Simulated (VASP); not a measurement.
# Cu2Te (P6/mmm) in VASP: single point with PBEsol

Aim: the single point of Cu2Te with PBEsol.

Everything below comes from runs of VASP 6.6.1. Logs are shortened: lines on timing, memory, paths and dates and some standing lists are left out, and cuts for length are marked.

## Step 1: The cell of the first run

It takes space group P6/mmm (No. 191, hexagonal). Conventional cell: a = 4.304 Å, b = 4.304 Å, c = 8.523 Å, α = 90.00°, β = 90.00°, γ = 120.00°. Within 3.3 Å of Cu (site symmetry 3m) lie 4 Cu at 2.48 to 2.59 Å and 3 Te at 2.67 Å. Within 3.5 Å of Te (site symmetry 6mm) lie 6 Cu at 2.67 Å.

## Step 2: Single point, PBEsol

File INCAR:

```
SYSTEM = Cu2Te
PREC     = Accurate       ! precision mode
ENCUT    = 520            ! plane-wave cutoff, eV
EDIFF    = 1E-6           ! SCF threshold, eV
ISMEAR   = 0              ! smearing method
SIGMA    = 0.1            ! smearing width, eV
LREAL    = .FALSE.        ! projectors in reciprocal space
LASPH    = .TRUE.         ! aspherical terms in the spheres
NELM     = 80             ! most SCF steps
ALGO     = Normal         ! electronic algorithm
ISIF     = 2              ! what is computed and relaxed
LWAVE    = .FALSE.        ! write WAVECAR
LCHARG   = .TRUE.         ! write CHGCAR
GGA      = PS             ! functional
LELF     = .TRUE.         ! ELF
LVHAR    = .TRUE.       
NBANDS   = 37             ! bands
```

File KPOINTS:

```
Automatic mesh
0
G
  7 7 3
  0 0 0
```

File POSCAR:

```
Cu2Te
1.0
    4.3040100000      0.0000000000      0.0000000000
   -2.1520100000      3.7273900000      0.0000000000
    0.0000000000      0.0000000000      8.5234800000
Cu Te
4 2
Direct
    0.6666666667      0.3333333333      0.1519500000
    0.3333333333      0.6666666667      0.1519500000
    0.3333333333      0.6666666667      0.8480500000
    0.6666666667      0.3333333333      0.8480500000
    0.0000000000      0.0000000000      0.2661900000
    0.0000000000      0.0000000000      0.7338100000
```

Potentials or basis: VASP PAW PBE potentials, release 64 (Cu, Te).

Run with:

```sh
> cat potpaw_PBE.64/Cu/POTCAR potpaw_PBE.64/Te/POTCAR > POTCAR
> mpirun -np 1 vasp_std > vasp.out
```

OUTCAR:

```text
SYSTEM = Cu2Te
   PREC = Accurate
   ENCUT = 520
   EDIFF = 1E-6
   ISMEAR = 0
   LREAL = .FALSE.
   LASPH = .TRUE.
   NELM = 80
   ISIF = 2
   GGA = PS

 ion  position               nearest neighbor table
   1  0.667  0.333  0.152-   2 2.48   2 2.48   2 2.48   4 2.59   5 2.67   5 2.67   5 2.67
   2  0.333  0.667  0.152-   1 2.48   1 2.48   1 2.48   3 2.59   5 2.67   5 2.67   5 2.67
   3  0.333  0.667  0.848-   4 2.48   4 2.48   4 2.48   2 2.59   6 2.67   6 2.67   6 2.67
   4  0.667  0.333  0.848-   3 2.48   3 2.48   3 2.48   1 2.59   6 2.67   6 2.67   6 2.67
   5  0.000  0.000  0.266-   1 2.67   2 2.67   2 2.67   1 2.67   1 2.67   2 2.67
   6  0.000  0.000  0.734-   4 2.67   3 2.67   4 2.67   3 2.67   4 2.67   3 2.67

  LATTYP: Found a hexagonal cell.
 ALAT       =     4.3040100000
 C/A-ratio  =     1.9803578523

  Lattice vectors:

 A1 = (   4.3040100000,   0.0000000000,   0.0000000000)
 A2 = (  -2.1520100000,   3.7273900000,   0.0000000000)
 A3 = (   0.0000000000,   0.0000000000,   8.5234800000)

Analysis of symmetry for initial positions (statically):
=====================================================================
 Subroutine PRICEL returns:
 Original cell was already a primitive cell.

 Routine SETGRP: Setting up the symmetry group for a
 hexagonal supercell.

 Subroutine GETGRP returns: Found 24 space group operations
 (whereof 24 operations were pure point group operations)
 out of a pool of 24 trial point group operations.

The static configuration has the point symmetry D_6h.

Analysis of symmetry for dynamics (positions and initial velocities):
=====================================================================
 Subroutine PRICEL returns:
 Original cell was already a primitive cell.

 Routine SETGRP: Setting up the symmetry group for a
 hexagonal supercell.

 Subroutine GETGRP returns: Found 24 space group operations
 (whereof 24 operations were pure point group operations)
 out of a pool of 24 trial point group operations.

The dynamic configuration has the point symmetry D_6h.

 Subroutine INISYM returns: Found 24 space group operations
 (whereof 24 operations are pure point group operations),
 and found     1 'primitive' translations

----------------------------------------------------------------------------------------

                                     Primitive cell

  volume of cell :     136.7398

  direct lattice vectors                    reciprocal lattice vectors
     4.304010000  0.000000000  0.000000000     0.232341468  0.134142433  0.000000000
    -2.152010000  3.727390000  0.000000000     0.000000000  0.268284242  0.000000000
     0.000000000  0.000000000  8.523480000     0.000000000  0.000000000  0.117322971

  length of vectors
     4.304010000  4.304019430  8.523480000     0.268284830  0.268284242  0.117322971

  position of ions in fractional coordinates (direct lattice)
     0.666666667  0.333333333  0.151950000
     0.333333333  0.666666667  0.151950000
     0.333333333  0.666666667  0.848050000
     0.666666667  0.333333333  0.848050000
     0.000000000  0.000000000  0.266190000
     0.000000000  0.000000000  0.733810000

  ion indices of the primitive-cell ions
   primitive index   ion index
                 1           1
                 2           2
                 3           3
                 4           4
                 5           5
                 6           6

----------------------------------------------------------------------------------------

 KPOINTS: Automatic mesh

Automatic generation of k-mesh.
 Grid dimensions read from file:
 generate k-points for:    7    7    3

 Generating k-lattice:

  Cartesian coordinates                     Fractional coordinates (reciprocal lattice)
     0.033191638  0.019163205  0.000000000     0.142857143 -0.000000000  0.000000000
     0.000000000  0.038326320  0.000000000     0.000000000  0.142857143  0.000000000
     0.000000000  0.000000000  0.039107657     0.000000000  0.000000000  0.333333333

  Length of vectors
     0.038326404  0.038326320  0.039107657

  Shift w.r.t. Gamma in fractional coordinates (k-lattice)
     0.000000000  0.000000000  0.000000000

 Subroutine IBZKPT returns following result:
 ===========================================

 Found     16 irreducible k-points:

 Following reciprocal coordinates:
            Coordinates               Weight
  0.000000  0.000000  0.000000      1.000000
  0.142857  0.000000  0.000000      6.000000
  0.285714  0.000000  0.000000      6.000000
  0.428571  0.000000  0.000000      6.000000
  0.142857  0.142857  0.000000      6.000000
  0.285714  0.142857  0.000000     12.000000
[... 8 lines left out ...]
  0.428571  0.142857  0.333333     12.000000
  0.285714  0.285714  0.333333     12.000000
   k-points           NKPTS =     16   k-points in BZ     NKDIM =     16   number of bands    NBANDS=     37
   number of dos      NEDOS =    301   number of ions     NIONS =      6
   total plane-waves  NPLWV =  65536
   dimension x,y,z NGX =    32 NGY =   32 NGZ =   64
   dimension x,y,z NGXF=    64 NGYF=   64 NGZF=  128
   ions per type =               4   2
   NGX,Y,Z   is equivalent  to a cutoff of  12.36, 12.36, 12.48 a.u.
   NGXF,Y,Z  is equivalent  to a cutoff of  24.72, 24.72, 24.97 a.u.
 SYSTEM =  Cu2Te
   PREC   = accura    normal or accurate (medium, high low for compatibility)
   ISTART =      0    job   : 0-new  1-cont  2-samecut
   ICHARG =      2    charge: 1-file 2-atom 10-const
   ISPIN  =      1    spin polarized calculation?
   LNONCOLLINEAR =      F non collinear calculations
   LSORBIT =      F    spin-orbit coupling
   LASPH  =      T    aspherical Exc in radial PAW
   ENCUT  =  520.0 eV  38.22 Ry    6.18 a.u.   8.00  8.00 15.85*2*pi/ulx,y,z
   NELM   =     80;   NELMIN=  2; NELMDL= -5     # of ELM steps
   EDIFF  = 0.1E-05   stopping-criterion for ELM
   LREAL  =      F    real-space projection
   EDIFFG = 0.1E-04   stopping-criterion for IOM
   NSW    =      0    number of steps for IOM
   IBRION =     -1    ionic relax: 0-MD 1-quasi-New 2-CG
   NFREE  =      0    steps in history (QN), initial steepest desc. (CG)
   ISIF   =      2    stress and relaxation
   ISYM   =      2    0-nonsym 1-usesym 2-fastsym
   POTIM  = 0.5000    time-step for ionic-motion
   TEBEG  =    0.0;   TEEND  =   0.0 temperature during run
   PSTRESS=    0.0 pullay stress
   NELECT =      56.0000    total number of electrons
   NUPDOWN=      -1.0000    fix difference up-down
   EMIN   =  10.00;   EMAX   =-10.00  energy-range for DOS
   EFERMI =   0.00;   METHOD = LEGACY
   ISMEAR =     0;   SIGMA  =   0.10  broadening in eV -4-tet -1-fermi 0-gaus
   EFERMI_NEDOS =   21; number of points for ismear=-14 and -15
   IALGO  =     38    algorithm
   IMIX   =      4    mixing-type and parameters
     AMIX     =   0.40;   BMIX     =  1.00
     AMIX_MAG =   1.60;   BMIX_MAG =  1.00
  volume/ion in A,a.u.               =      22.79       153.79
  Fermi-wavevector in a.u.,A,eV,Ry     =   1.215736  2.297407 20.109590  1.478013
  Thomas-Fermi vector in A             =   2.351113
   LORBIT       =      0    0 simple, 1 ext, 2 COOP (PROOUT), +10 PAW based schemes
   GGA     = PS    functional components
   LHFCALC =     F    Hartree Fock is set to
   AEXX    =    0.0000 exact exchange contribution
   IVDW    =     0    specifies the selected vdW correction
   LEPSILON=     F    determine dielectric tensor
   LRPA    =     F    only Hartree local field effects (RPA)
 non-spin polarized calculation
 Gauss-broadening in eV      SIGMA  =   0.10
  energy-cutoff  :      520.00
  volume of cell :      136.74
 maximum number of plane-waves:      3700
   NGX = 17   NGY = 17   NGZ = 31

 number of electron      55.9999946 magnetization

 Free energy of the ion-electron system (eV)
  ---------------------------------------------------
  ext. energy  EPLUGINS =         0.00000000
  ---------------------------------------------------
  free energy    TOTEN  =       -23.41203392 eV

  energy without entropy =      -23.39758269  energy(sigma->0) =      -23.40480831

 E-fermi :   4.8885     XC(G=0):  -9.6137

 val. band max:        4.8842580090   @ k =   0.4286   0.0000   0.3333
 cond. band min:       4.9443715259   @ k =   0.1429   0.0000   0.0000
 fundamental gap:      0.0601135169
 Fermi energy:         4.8885359156

 k-point     1 :       0.0000    0.0000    0.0000
  band No.  band energies     occupation
      1      -7.6562      2.00000
      2      -7.3380      2.00000
      3      -0.6343      2.00000
      4       0.4386      2.00000
      5       0.4386      2.00000
      6       0.5777      2.00000
[... 29 lines left out ...]
     36      10.0692      0.00000
     37      10.6029      0.00000

 k-point     2 :       0.1429    0.0000    0.0000
  band No.  band energies     occupation
      1      -7.5248      2.00000
      2      -7.2173      2.00000
      3      -0.7122      2.00000
      4       0.1572      2.00000
      5       0.2802      2.00000
      6       0.4676      2.00000
[... 29 lines left out ...]
     36       9.8783      0.00000
     37      11.3034      0.00000

 k-point     3 :       0.2857    0.0000    0.0000
  band No.  band energies     occupation
      1      -7.1924      2.00000
      2      -6.9159      2.00000
      3      -1.1810      2.00000
      4      -0.5355      2.00000
      5       0.3699      2.00000
      6       0.5120      2.00000
[... 29 lines left out ...]
     36      10.6935      0.00000
     37      11.1877      0.00000
[... 441 lines left out ...]
 k-point    15 :       0.4286    0.1429    0.3333
  band No.  band energies     occupation
      1      -6.7315      2.00000
      2      -6.6151      2.00000
      3      -1.5645      2.00000
      4      -1.0735      2.00000
      5       0.2058      2.00000
      6       0.3591      2.00000
[... 29 lines left out ...]
     36      12.1459      0.00000
     37      12.3359      0.00000

 k-point    16 :       0.2857    0.2857    0.3333
  band No.  band energies     occupation
      1      -6.6993      2.00000
      2      -6.5840      2.00000
      3      -1.2187      2.00000
      4      -0.7672      2.00000
      5      -0.3466      2.00000
      6      -0.0747      2.00000
[... 29 lines left out ...]
     36      10.4004      0.00000
     37      11.3142      0.00000

------------------------ aborting loop because EDIFF is reached ----------------------------------------

  FORCE on cell =-STRESS in cart. coord.  units (eV):
  Direction    XX          YY          ZZ          XY          YZ          ZX
  --------------------------------------------------------------------------------------
  -------------------------------------------------------------------------------------
  Total       -3.2080861     -3.2080999     -1.1979271      0.0000043      0.0000000      0.0000000
  in kB      -37.5890666    -37.5892280    -14.0360829      0.0000504      0.0000000      0.0000000
  external PRESSURE =     -29.7381258 kB  Pullay stress =       0.0000000 kB

 VOLUME and BASIS-vectors are now :
 -----------------------------------------------------------------------------
  energy-cutoff  :      520.00
  volume of cell :      136.74
      direct lattice vectors                 reciprocal lattice vectors
     4.304010000  0.000000000  0.000000000     0.232341468  0.134142433  0.000000000
    -2.152010000  3.727390000  0.000000000     0.000000000  0.268284242  0.000000000
     0.000000000  0.000000000  8.523480000     0.000000000  0.000000000  0.117322971

 POSITION                                       TOTAL-FORCE (eV/Angst)
 -----------------------------------------------------------------------------------
      2.15200      1.24246      1.29514        -0.000000      0.000000     -0.044153
     -0.00000      2.48493      1.29514         0.000000     -0.000000     -0.044153
     -0.00000      2.48493      7.22834         0.000000     -0.000000      0.044153
      2.15200      1.24246      7.22834        -0.000000      0.000000      0.044153
      0.00000      0.00000      2.26887        -0.000000     -0.000000     -0.258835
      0.00000      0.00000      6.25461        -0.000000      0.000000      0.258835
 -----------------------------------------------------------------------------------
    total drift:                               -0.000000      0.000000      0.000000

  FREE ENERGIE OF THE ION-ELECTRON SYSTEM (eV)
  ---------------------------------------------------
  free  energy   TOTEN  =       -23.4120339214 eV

  energy  without entropy=      -23.3975826943  energy(sigma->0) =      -23.40480831
```

Wall time 1.7 min (1 thread of Intel Xeon 6975P-C, shared host); peak memory 0.27 GiB.

What came out:

```
Free energy            : -23.4120 eV
Pressure               : -3.0 GPa
Largest force          : 0.259 eV/Å
Band gap on the k mesh : zero (band 28 reaches 5.35 eV, above the bottom of band 29 at 4.62 eV)
```

Forces on the atoms (eV/Å):
```
Cu   0.000  0.000 -0.044
Cu   0.000  0.000 -0.044
Cu   0.000  0.000  0.044
Cu   0.000  0.000  0.044
Te   0.000  0.000 -0.259
Te   0.000  0.000  0.259
```

Stress tensor (GPa, compression positive):
```
-3.76  0.00  0.00
 0.00 -3.76  0.00
 0.00  0.00 -1.40
```

Caveat: the PAW data sets were made with another functional, which shifts forces and pressure a little; spin-orbit coupling is left out, which moves the levels of the heavy elements; this functional lacks dispersion, which binds the layers, so the pressure and a relaxed spacing across them are unreliable.
